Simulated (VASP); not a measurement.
# TaAl3 (I4/mmm) in VASP: relaxation of cell and atoms with PBEsol

Aim: the relaxation of cell and atoms of TaAl3 with PBEsol.

Program: VASP 6.6.1. These are calculated values, not measurements. Logs are shortened: lines on timing, memory, paths and dates and some standing lists are left out, and cuts for length are marked.

**1. The cell of the first run**

It takes space group I4/mmm (No. 139, tetragonal). The conventional cell has a = 3.859 Å, b = 3.859 Å, c = 8.565 Å, α = 90.00°, β = 90.00°, γ = 90.00°. Ta (site symmetry 4/mmm) has 12 Al at 2.73 to 2.88 Å within 3.6 Å. Within 3.6 Å of Al (site symmetry 4/mmm) lie 4 Ta at 2.73 Å and 8 Al at 2.88 Å. Al (site symmetry -4m2) has 8 Al at 2.73 to 2.88 Å and 4 Ta at 2.88 Å within 3.6 Å.

**2. Relaxation of cell and atoms, PBEsol**

Contents of INCAR:

```
SYSTEM = TaAl3
PREC     = Accurate       ! precision mode
ENCUT    = 600            ! plane-wave cutoff, eV
EDIFF    = 1E-6           ! SCF threshold, eV
ISMEAR   = 0              ! smearing method
SIGMA    = 0.1            ! smearing width, eV
LREAL    = .False.        ! projectors in reciprocal space
LASPH    = .True.         ! aspherical terms in the spheres
NELM     = 100            ! most SCF steps
ALGO     = Normal         ! electronic algorithm
ISIF     = 3              ! what is computed and relaxed
LWAVE    = .False.        ! write WAVECAR
LCHARG   = .False.        ! write CHGCAR
GGA      = PS             ! functional
IBRION   = 2              ! ionic algorithm
NSW      = 70             ! ionic steps
EDIFFG   = -0.005         ! ionic threshold
```

Contents of KPOINTS:

```
Automatic mesh
0
Gamma
  16 16 16
  0 0 0
```

Contents of POSCAR:

```
TaAl3
1.0
   -1.9295863053      1.9295863053      4.2824650190
    1.9295863053     -1.9295863053      4.2824650190
    1.9295863053      1.9295863053     -4.2824650190
Ta Al
1 3
Direct
    0.5000000000      0.5000000000      0.0000000000
    0.0000000000      0.0000000000      0.0000000000
    0.7500000000      0.2500000000      0.5000000000
    0.2500000000      0.7500000000      0.5000000000
```

Potentials or basis: VASP PAW PBE potentials, release 64 (Ta_pv, Al).

Launch:

```console
> cat potpaw_PBE.64/Ta_pv/POTCAR potpaw_PBE.64/Al/POTCAR > POTCAR
> mpirun -np 1 vasp_std > vasp.out
```

OUTCAR:

```text
SYSTEM = TaAl3
   PREC = Accurate
   ENCUT = 600
   EDIFF = 1E-6
   ISMEAR = 0
   LREAL = .False.
   LASPH = .True.
   NELM = 100
   ISIF = 3
   GGA = PS
   IBRION = 2
   NSW = 70
   EDIFFG = -0.005

 ion  position               nearest neighbor table
   1  0.500  0.500  0.000-   2 2.73   2 2.73   2 2.73   2 2.73   4 2.88   3 2.88   4 2.88   3 2.88
                             4 2.88   4 2.88   3 2.88   3 2.88
   2  0.000  0.000  0.000-   1 2.73   1 2.73   1 2.73   1 2.73   4 2.88   3 2.88   4 2.88   4 2.88
                             3 2.88   3 2.88   4 2.88   3 2.88
   3  0.750  0.250  0.500-   4 2.73   4 2.73   4 2.73   4 2.73   2 2.88   1 2.88   2 2.88   2 2.88
                             1 2.88   1 2.88   2 2.88   1 2.88
   4  0.250  0.750  0.500-   3 2.73   3 2.73   3 2.73   3 2.73   2 2.88   1 2.88   2 2.88   1 2.88
                             2 2.88   2 2.88   1 2.88   1 2.88

  LATTYP: Found a body centered tetragonal cell.
 ALAT       =     3.8591726106
 C/A-ratio  =     2.2193695132

  Lattice vectors:

 A1 = (  -1.9295863053,   1.9295863053,   4.2824650190)
 A2 = (   1.9295863053,  -1.9295863053,   4.2824650190)
 A3 = (   1.9295863053,   1.9295863053,  -4.2824650190)

Analysis of symmetry for initial positions (statically):
=====================================================================
 Subroutine PRICEL returns:
 Original cell was already a primitive cell.

 Routine SETGRP: Setting up the symmetry group for a
 body centered tetragonal supercell.

 Subroutine GETGRP returns: Found 16 space group operations
 (whereof 16 operations were pure point group operations)
 out of a pool of 16 trial point group operations.

The static configuration has the point symmetry D_4h.

Analysis of symmetry for dynamics (positions and initial velocities):
=====================================================================
 Subroutine PRICEL returns:
 Original cell was already a primitive cell.

 Routine SETGRP: Setting up the symmetry group for a
 body centered tetragonal supercell.

 Subroutine GETGRP returns: Found 16 space group operations
 (whereof 16 operations were pure point group operations)
 out of a pool of 16 trial point group operations.

The dynamic configuration has the point symmetry D_4h.

 Subroutine INISYM returns: Found 16 space group operations
 (whereof 16 operations are pure point group operations),
 and found     1 'primitive' translations

----------------------------------------------------------------------------------------

                                     Primitive cell

  volume of cell :      63.7797

  direct lattice vectors                    reciprocal lattice vectors
    -1.929586305  1.929586305  4.282465019     0.000000000  0.259122900  0.116755186
     1.929586305 -1.929586305  4.282465019     0.259122900  0.000000000  0.116755186
     1.929586305  1.929586305 -4.282465019     0.259122900  0.259122900  0.000000000

  length of vectors
     5.078002881  5.078002881  5.078002881     0.284211982  0.284211982  0.366455120

  position of ions in fractional coordinates (direct lattice)
     0.500000000  0.500000000  0.000000000
     0.000000000  0.000000000  0.000000000
     0.750000000  0.250000000  0.500000000
     0.250000000  0.750000000  0.500000000

  ion indices of the primitive-cell ions
   primitive index   ion index
                 1           1
                 2           2
                 3           3
                 4           4

----------------------------------------------------------------------------------------

 KPOINTS: Automatic mesh

Automatic generation of k-mesh.
 Grid dimensions read from file:
 generate k-points for:   16   16   16

 Generating k-lattice:

  Cartesian coordinates                     Fractional coordinates (reciprocal lattice)
     0.000000000  0.016195181  0.007297199     0.062500000 -0.000000000  0.000000000
     0.016195181  0.000000000  0.007297199    -0.000000000  0.062500000  0.000000000
     0.016195181  0.016195181  0.000000000     0.000000000  0.000000000  0.062500000

  Length of vectors
     0.017763249  0.017763249  0.022903445

  Shift w.r.t. Gamma in fractional coordinates (k-lattice)
     0.000000000  0.000000000  0.000000000

 Subroutine IBZKPT returns following result:
 ===========================================

 Found    349 irreducible k-points:

 Following reciprocal coordinates:
            Coordinates               Weight
  0.000000  0.000000  0.000000      1.000000
  0.062500 -0.000000  0.000000      8.000000
  0.125000 -0.000000  0.000000      8.000000
  0.187500 -0.000000  0.000000      8.000000
  0.250000 -0.000000  0.000000      8.000000
  0.312500  0.000000  0.000000      8.000000
[... 16 lines left out ...]
 -0.125000  0.062500 -0.000000     16.000000
 -0.062500  0.062500  0.000000      4.000000
 [... further k-points ...]
   k-points           NKPTS =    349   k-points in BZ     NKDIM =    349   number of bands    NBANDS=     14
   number of dos      NEDOS =    301   number of ions     NIONS =      4
   total plane-waves  NPLWV =  74088
   dimension x,y,z NGX =    42 NGY =   42 NGZ =   42
   dimension x,y,z NGXF=    84 NGYF=   84 NGZF=   84
   ions per type =               1   3
   NGX,Y,Z   is equivalent  to a cutoff of  13.75, 13.75, 13.75 a.u.
   NGXF,Y,Z  is equivalent  to a cutoff of  27.50, 27.50, 27.50 a.u.
 SYSTEM =  TaAl3
   PREC   = accura    normal or accurate (medium, high low for compatibility)
   ISTART =      0    job   : 0-new  1-cont  2-samecut
   ICHARG =      2    charge: 1-file 2-atom 10-const
   ISPIN  =      1    spin polarized calculation?
   LNONCOLLINEAR =      F non collinear calculations
   LSORBIT =      F    spin-orbit coupling
   LASPH  =      T    aspherical Exc in radial PAW
   ENCUT  =  600.0 eV  44.10 Ry    6.64 a.u.  10.14 10.14 10.14*2*pi/ulx,y,z
   NELM   =    100;   NELMIN=  2; NELMDL= -5     # of ELM steps
   EDIFF  = 0.1E-05   stopping-criterion for ELM
   LREAL  =      F    real-space projection
   EDIFFG = -.5E-02   stopping-criterion for IOM
   NSW    =     70    number of steps for IOM
   IBRION =      2    ionic relax: 0-MD 1-quasi-New 2-CG
   NFREE  =      1    steps in history (QN), initial steepest desc. (CG)
   ISIF   =      3    stress and relaxation
   ISYM   =      2    0-nonsym 1-usesym 2-fastsym
   POTIM  = 0.5000    time-step for ionic-motion
   TEBEG  =    0.0;   TEEND  =   0.0 temperature during run
   PSTRESS=    0.0 pullay stress
   NELECT =      20.0000    total number of electrons
   NUPDOWN=      -1.0000    fix difference up-down
   EMIN   =  10.00;   EMAX   =-10.00  energy-range for DOS
   EFERMI =   0.00;   METHOD = LEGACY
   ISMEAR =     0;   SIGMA  =   0.10  broadening in eV -4-tet -1-fermi 0-gaus
   EFERMI_NEDOS =   21; number of points for ismear=-14 and -15
   IALGO  =     38    algorithm
   IMIX   =      4    mixing-type and parameters
     AMIX     =   0.40;   BMIX     =  1.00
     AMIX_MAG =   1.60;   BMIX_MAG =  1.00
  volume/ion in A,a.u.               =      15.94       107.60
  Fermi-wavevector in a.u.,A,eV,Ry     =   1.112220  2.101791 16.830864  1.237034
  Thomas-Fermi vector in A             =   2.248792
   LORBIT       =      0    0 simple, 1 ext, 2 COOP (PROOUT), +10 PAW based schemes
   GGA     = PS    functional components
   LHFCALC =     F    Hartree Fock is set to
   AEXX    =    0.0000 exact exchange contribution
   IVDW    =     0    specifies the selected vdW correction
   LEPSILON=     F    determine dielectric tensor
   LRPA    =     F    only Hartree local field effects (RPA)
 conjugate gradient relaxation of ions
 non-spin polarized calculation
 Gauss-broadening in eV      SIGMA  =   0.10
  energy-cutoff  :      600.00
  volume of cell :       63.78
 maximum number of plane-waves:      2150
 NGX is ok and might be reduce to    42
   NGX = 21   NGY = 21   NGZ = 21

--------------------------------------- Ionic step        1  -------------------------------------------

 number of electron      20.0000001 magnetization

 Free energy of the ion-electron system (eV)
  ---------------------------------------------------
  ext. energy  EPLUGINS =         0.00000000
  ---------------------------------------------------
  free energy    TOTEN  =       -26.08648507 eV

  energy without entropy =      -26.08285004  energy(sigma->0) =      -26.08466756

------------------------ aborting loop because EDIFF is reached ----------------------------------------

  FORCE on cell =-STRESS in cart. coord.  units (eV):
  Direction    XX          YY          ZZ          XY          YZ          ZX
  --------------------------------------------------------------------------------------
  -------------------------------------------------------------------------------------
  Total       -1.1774702     -1.1774702     -1.1181004      0.0000000     -0.0000000      0.0000000
  in kB      -29.5786445    -29.5786445    -28.0872465      0.0000000     -0.0000000      0.0000000
  external PRESSURE =     -29.0815119 kB  Pullay stress =       0.0000000 kB
[... 61 lines left out ...]
  energy  without entropy=      -26.0848611392  energy(sigma->0) =      -26.08651628

--------------------------------------- Ionic step        3  -------------------------------------------

 number of electron      20.0000001 magnetization

 Free energy of the ion-electron system (eV)
  ---------------------------------------------------
  ext. energy  EPLUGINS =         0.00000000
  ---------------------------------------------------
  free energy    TOTEN  =       -26.09938289 eV

  energy without entropy =      -26.09592207  energy(sigma->0) =      -26.09765248

 E-fermi :   8.0821     XC(G=0): -11.2452

 val. band max:        8.0751263852   @ k =  -0.4375   0.4375   0.3750
 cond. band min:       8.0932417733   @ k =  -0.3750   0.3750   0.3750
 fundamental gap:      0.0181153881
 Fermi energy:         8.0820954907

 k-point     1 :       0.0000    0.0000    0.0000
  band No.  band energies     occupation
      1     -26.1378      2.00000
      2     -26.1378      2.00000
      3     -25.9452      2.00000
      4      -2.9033      2.00000
      5       4.0504      2.00000
      6       5.0783      2.00000
      7       5.1764      2.00000
      8       5.8261      2.00000
      9       5.8261      2.00000
     10       8.2356      0.02994
     11       9.3998      0.00000
     12       9.3998      0.00000
     13       9.8693      0.00000
     14      10.0498      0.00000
[... 375 lines left out ...]
 k-point    24 :      -0.0625    0.0625    0.0000
  band No.  band energies     occupation
      1     -26.1397      2.00000
      2     -26.1394      2.00000
      3     -25.9449      2.00000
      4      -2.8133      2.00000
      5       4.1331      2.00000
      6       4.8564      2.00000
      7       5.1487      2.00000
      8       5.5768      2.00000
      9       6.0637      2.00000
     10       7.7153      2.00000
     11       9.5120      0.00000
     12       9.5672      0.00000
     13       9.9638      0.00000
     14      10.2215      0.00000

 [... further k-points ...]

------------------------ aborting loop because EDIFF is reached ----------------------------------------

  FORCE on cell =-STRESS in cart. coord.  units (eV):
  Direction    XX          YY          ZZ          XY          YZ          ZX
  --------------------------------------------------------------------------------------
  -------------------------------------------------------------------------------------
  Total        0.0054629      0.0054629     -0.0077168      0.0000000      0.0000000      0.0000000
  in kB        0.1402782      0.1402782     -0.1981560      0.0000000      0.0000000      0.0000000
  external PRESSURE =       0.0274668 kB  Pullay stress =       0.0000000 kB
[... 19 lines left out ...]
  FREE ENERGIE OF THE ION-ELECTRON SYSTEM (eV)
  ---------------------------------------------------
  free  energy   TOTEN  =       -26.0993828894 eV

  energy  without entropy=      -26.0959220659  energy(sigma->0) =      -26.09765248

 reached required accuracy - stopping structural energy minimisation
```

Wall time 8.6 min (1 thread of Intel Xeon 6975P-C (Granite Rapids), shared host); peak memory 0.57 GiB.

Results:

- Free energy: -26.0994 eV
- Relaxed volume: 15.60 Å³/atom
- Relaxed cell: a = 5.042 Å, b = 5.042 Å, c = 5.042 Å, α = 135.35°, β = 135.35°, γ = 64.99°
- Space group after relaxing (to 0.1 Å): I4/mmm (No. 139)
- Energy gained by relaxing: 3.2 meV/atom
- Ionic steps: 3
- Pressure after relaxing: 0.0 GPa
- Band gap on the k mesh: zero (bands 10 and 11 overlap by 0.50 eV)

The path:
```csv
step,energy change (eV),largest force (eV/Å),pressure (GPa),volume (Å³)
1,0.0000,0.0000,-2.91,63.78
2,-0.0017,0.0000,2.94,61.15
3,-0.0129,0.0000,0.00,62.39
```

Final structure:
```
Ta Al
1.0
    -1.91527    1.91527    4.25229
     1.91527   -1.91527    4.25229
     1.91527    1.91527   -4.25229
Ta Al
1 3
Direct
  0.50000 0.50000 0.00000
  0.00000 0.00000 0.00000
  0.75000 0.25000 0.50000
  0.25000 0.75000 0.50000
```

Levels at points of the mesh, in eV from the Fermi level:
| k point | band 8 | band 9 | band 10 | band 11 | band 12 | band 13 |
| --- | --- | --- | --- | --- | --- | --- |
| (0.00, 0.00, 0.00) | -2.26 | -2.26 | 0.15 | 1.32 | 1.32 | 1.79 |
| (0.50, 0.00, 0.00) | -2.28 | -1.35 | -0.33 | 1.61 | 1.63 | 2.56 |
| (0.50, 0.50, 0.00) | -3.43 | -3.07 | -2.16 | 1.11 | 2.09 | 2.46 |
| (0.50, 0.50, 0.50) | -1.37 | -1.31 | -0.04 | -0.04 | 0.36 | 2.90 |

Caveat: the PAW data sets were made with another functional, which shifts forces and pressure a little; spin-orbit coupling is left out, which moves the levels of the heavy elements.
